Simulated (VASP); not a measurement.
# CaZn (P-6m2) in VASP: single point with r2SCAN

Aim: the single point of CaZn with r2SCAN.

Program: VASP 6.6.1. These are calculated values, not measurements. Logs are shortened: lines on timing, memory, paths and dates and some standing lists are left out, and cuts for length are marked.

**1. The cell of the first run**

Symmetry: P-6m2, No. 187, hexagonal system. Conventional cell: a = 3.918 Å, b = 3.918 Å, c = 4.331 Å, α = 90.00°, β = 90.00°, γ = 120.00°. Within 4.1 Å of Ca (site symmetry -6m2) lie 6 Zn at 3.13 Å and 6 Ca at 3.92 Å. Within 4.1 Å of Zn (site symmetry -6m2) lie 6 Ca at 3.13 Å and 6 Zn at 3.92 Å.

**2. Single point, r2SCAN**

POSCAR reads:

```
CaZn
1.0
    3.9181702110      0.0000000000      0.0000000000
   -1.9590851055      3.3932349391      0.0000000000
    0.0000000000      0.0000000000      4.3306280000
Ca Zn
1 1
Direct
    0.0000000000      0.0000000000      0.0000000000
    0.6666666667      0.3333333333      0.5000000000
```

INCAR.step1 reads:

```
SYSTEM = CaZn
PREC = Accurate
ENCUT = 520
ISMEAR = 0
SIGMA = 0.15
LREAL = .False.
LASPH = .True.
NELM = 60
NBANDS = 18
GGA = PE
ALGO = Normal
EDIFF = 1E-4
LWAVE = .True.
LCHARG = .False.
```

INCAR.step2 reads:

```
SYSTEM = CaZn
PREC = Accurate
ENCUT = 520
EDIFF = 1E-7
ISMEAR = 0
SIGMA = 0.15
LREAL = .False.
LASPH = .True.
NELM = 60
ALGO = Normal
ISIF = 2
LWAVE = .False.
LCHARG = .False.
METAGGA = R2SCAN
LMIXTAU = .True.
NBANDS = 18
ISTART = 1
```

KPOINTS reads:

```
Automatic mesh
0
Gamma
  15 15 12
  0 0 0
```

Potentials or basis: VASP PAW PBE potentials, release 64 (Ca_sv, Zn).

The run is started by

```sh
$ cat potpaw_PBE.64/Ca_sv/POTCAR potpaw_PBE.64/Zn/POTCAR > POTCAR
$ cp INCAR.step1 INCAR
$ mpirun -np 1 vasp_std > vasp.out
$ cp INCAR.step2 INCAR
$ mpirun -np 1 vasp_std > vasp.out
```

OUTCAR:

```text
SYSTEM = CaZn
   PREC = Accurate
   ENCUT = 520
   EDIFF = 1E-7
   ISMEAR = 0
   LREAL = .False.
   LASPH = .True.
   NELM = 60
   ISIF = 2
   METAGGA = R2SCAN
   ISTART = 1

 ion  position               nearest neighbor table
   1  0.000  0.000  0.000-
   2  0.667  0.333  0.500-

  LATTYP: Found a hexagonal cell.
 ALAT       =     3.9181702110
 C/A-ratio  =     1.1052679610

  Lattice vectors:

 A1 = (   3.9181702110,   0.0000000000,   0.0000000000)
 A2 = (  -1.9590851055,   3.3932349391,   0.0000000000)
 A3 = (   0.0000000000,   0.0000000000,   4.3306280000)

Analysis of symmetry for initial positions (statically):
=====================================================================
 Subroutine PRICEL returns:
 Original cell was already a primitive cell.

 Routine SETGRP: Setting up the symmetry group for a
 hexagonal supercell.

 Subroutine GETGRP returns: Found 12 space group operations
 (whereof 12 operations were pure point group operations)
 out of a pool of 24 trial point group operations.

The static configuration has the point symmetry D_3h.

Analysis of symmetry for dynamics (positions and initial velocities):
=====================================================================
 Subroutine PRICEL returns:
 Original cell was already a primitive cell.

 Routine SETGRP: Setting up the symmetry group for a
 hexagonal supercell.

 Subroutine GETGRP returns: Found 12 space group operations
 (whereof 12 operations were pure point group operations)
 out of a pool of 24 trial point group operations.

The dynamic configuration has the point symmetry D_3h.

 Subroutine INISYM returns: Found 12 space group operations
 (whereof 12 operations are pure point group operations),
 and found     1 'primitive' translations

----------------------------------------------------------------------------------------

                                     Primitive cell

  volume of cell :      57.5769

  direct lattice vectors                    reciprocal lattice vectors
     3.918170211  0.000000000  0.000000000     0.255221174  0.147352013  0.000000000
    -1.959085106  3.393234939  0.000000000     0.000000000  0.294704027  0.000000000
     0.000000000  0.000000000  4.330628000     0.000000000  0.000000000  0.230913392

  length of vectors
     3.918170211  3.918170211  4.330628000     0.294704027  0.294704027  0.230913392

  position of ions in fractional coordinates (direct lattice)
[... 78 lines left out ...]
   NELM   =     60;   NELMIN=  2; NELMDL=  0     # of ELM steps
   EDIFF  = 0.1E-06   stopping-criterion for ELM
   LREAL  =      F    real-space projection
   EDIFFG = 0.1E-05   stopping-criterion for IOM
   NSW    =      0    number of steps for IOM
   IBRION =     -1    ionic relax: 0-MD 1-quasi-New 2-CG
   NFREE  =      0    steps in history (QN), initial steepest desc. (CG)
   ISIF   =      2    stress and relaxation
   ISYM   =      2    0-nonsym 1-usesym 2-fastsym
   POTIM  = 0.5000    time-step for ionic-motion
   TEBEG  =    0.0;   TEEND  =   0.0 temperature during run
   PSTRESS=    0.0 pullay stress
   NELECT =      22.0000    total number of electrons
   NUPDOWN=      -1.0000    fix difference up-down
   EMIN   =  10.00;   EMAX   =-10.00  energy-range for DOS
   EFERMI =   0.00;   METHOD = LEGACY
   ISMEAR =     0;   SIGMA  =   0.15  broadening in eV -4-tet -1-fermi 0-gaus
   EFERMI_NEDOS =   21; number of points for ismear=-14 and -15
   IALGO  =     38    algorithm
   IMIX   =      4    mixing-type and parameters
     AMIX     =   0.40;   BMIX     =  1.00
     AMIX_MAG =   1.60;   BMIX_MAG =  1.00
  volume/ion in A,a.u.               =      28.79       194.27
  Fermi-wavevector in a.u.,A,eV,Ry     =   1.187954  2.244908 19.201020  1.411235
  Thomas-Fermi vector in A             =   2.324094
   LORBIT       =      0    0 simple, 1 ext, 2 COOP (PROOUT), +10 PAW based schemes
   METAGGA = R2SCAN    functional components
   LHFCALC =     F    Hartree Fock is set to
   AEXX    =    0.0000 exact exchange contribution
   IVDW    =     0    specifies the selected vdW correction
   LEPSILON=     F    determine dielectric tensor
   LRPA    =     F    only Hartree local field effects (RPA)
 non-spin polarized calculation
 Gauss-broadening in eV      SIGMA  =   0.15
  energy-cutoff  :      520.00
  volume of cell :       57.58
 maximum number of plane-waves:      1578
 NGX is ok and might be reduce to    30
   NGX = 15   NGY = 15   NGZ = 17

 number of electron      21.9999988 magnetization

 Free energy of the ion-electron system (eV)
  ---------------------------------------------------
  ext. energy  EPLUGINS =         0.00000000
  ---------------------------------------------------
  free energy    TOTEN  =       -15.94299433 eV

  energy without entropy =      -15.92840277  energy(sigma->0) =      -15.93569855

 E-fermi :   1.8627     XC(G=0):  -9.3759

 val. band max:        1.8590214857   @ k =   0.2000   0.2000   0.2500
 cond. band min:       1.8974193662   @ k =   0.3333   0.2000   0.3333
 fundamental gap:      0.0383978805
 Fermi energy:         1.8626595113

 k-point     1 :       0.0000    0.0000    0.0000
  band No.  band energies     occupation
      1     -41.4018      2.00000
      2     -21.5315      2.00000
      3     -21.4737      2.00000
      4     -21.4737      2.00000
      5      -5.5457      2.00000
      6      -5.4766      2.00000
[... 481 lines left out ...]
      5      -5.5108      2.00000
      6      -5.5076      2.00000
[... 10 lines left out ...]
     17       6.8846      0.00000
     18       9.4312      0.00000

 [... further k-points ...]

------------------------ aborting loop because EDIFF is reached ----------------------------------------

  FORCE on cell =-STRESS in cart. coord.  units (eV):
  Direction    XX          YY          ZZ          XY          YZ          ZX
  --------------------------------------------------------------------------------------
  -------------------------------------------------------------------------------------
  Total       -0.1390421     -0.1390421     -0.5863501      0.0000000      0.0000000      0.0000000
  in kB       -3.8690891     -3.8690891    -16.3162166      0.0000000      0.0000000      0.0000000
  external PRESSURE =      -8.0181316 kB  Pullay stress =       0.0000000 kB

 VOLUME and BASIS-vectors are now :
 -----------------------------------------------------------------------------
  energy-cutoff  :      520.00
  volume of cell :       57.58
      direct lattice vectors                 reciprocal lattice vectors
     3.918170211  0.000000000  0.000000000     0.255221174  0.147352013  0.000000000
    -1.959085106  3.393234939  0.000000000     0.000000000  0.294704027  0.000000000
     0.000000000  0.000000000  4.330628000     0.000000000  0.000000000  0.230913392

 POSITION                                       TOTAL-FORCE (eV/Angst)
 -----------------------------------------------------------------------------------
      0.00000      0.00000      0.00000        -0.000000      0.000000      0.000000
      1.95909      1.13108      2.16531         0.000000     -0.000000      0.000000
 -----------------------------------------------------------------------------------
    total drift:                                0.000001     -0.000001      0.000000

  FREE ENERGIE OF THE ION-ELECTRON SYSTEM (eV)
  ---------------------------------------------------
  free  energy   TOTEN  =       -15.9429943275 eV

  energy  without entropy=      -15.9284027712  energy(sigma->0) =      -15.93569855
```

OSZICAR.step1:

```text
N       E                     dE             d eps       ncg     rms          rms(c)
DAV:   1     0.142017011951E+03    0.14202E+03   -0.10948E+04  6804   0.137E+03
DAV:   2     0.237879910464E+01   -0.13964E+03   -0.13682E+03  7140   0.303E+02
DAV:   3    -0.312776449246E+01   -0.55066E+01   -0.54674E+01  9216   0.672E+01
DAV:   4    -0.330733779122E+01   -0.17957E+00   -0.17906E+00  9596   0.848E+00
DAV:   5    -0.330969873424E+01   -0.23609E-02   -0.23595E-02  8770   0.954E-01    0.302E+00
DAV:   6    -0.316390270332E+01    0.14580E+00   -0.82991E-01  8776   0.100E+01    0.189E+00
DAV:   7    -0.315460096380E+01    0.93017E-02   -0.58040E-02  7784   0.279E+00    0.999E-01
DAV:   8    -0.315292256836E+01    0.16784E-02   -0.10923E-02  8130   0.869E-01    0.119E-01
DAV:   9    -0.315257076297E+01    0.35181E-03   -0.14672E-03  7948   0.322E-01    0.264E-02
DAV:  10    -0.315258600462E+01   -0.15242E-04   -0.19179E-04  7608   0.858E-02
   1 F= -.31525860E+01 E0= -.31448657E+01  d E =-.154406E-01
```

It took 17 min on 1 thread of Intel Xeon 8259CL, shared host; peak memory 0.34 GiB.

What came out:

```
Free energy            : -15.9430 eV
Pressure               : -0.8 GPa
Band gap on the k mesh : zero (bands 11 and 12 overlap by 2.01 eV)
```

Levels at points of the mesh, in eV from the Fermi level:
| k point | band 8 | band 9 | band 10 | band 11 | band 12 | band 13 | band 14 | band 15 |
| --- | --- | --- | --- | --- | --- | --- | --- | --- |
| (0.00, 0.00, 0.00) | -7.32 | -7.32 | -6.38 | 1.13 | 2.14 | 2.55 | 2.55 | 4.37 |
| (0.00, 0.00, 0.50) | -7.33 | -7.33 | -4.91 | -2.87 | 3.20 | 3.20 | 3.49 | 3.49 |

Caveat: the PAW data sets were made with another functional, which shifts forces and pressure a little.

The gap in the log of VASP goes by the Fermi energy; the results here count the filled bands.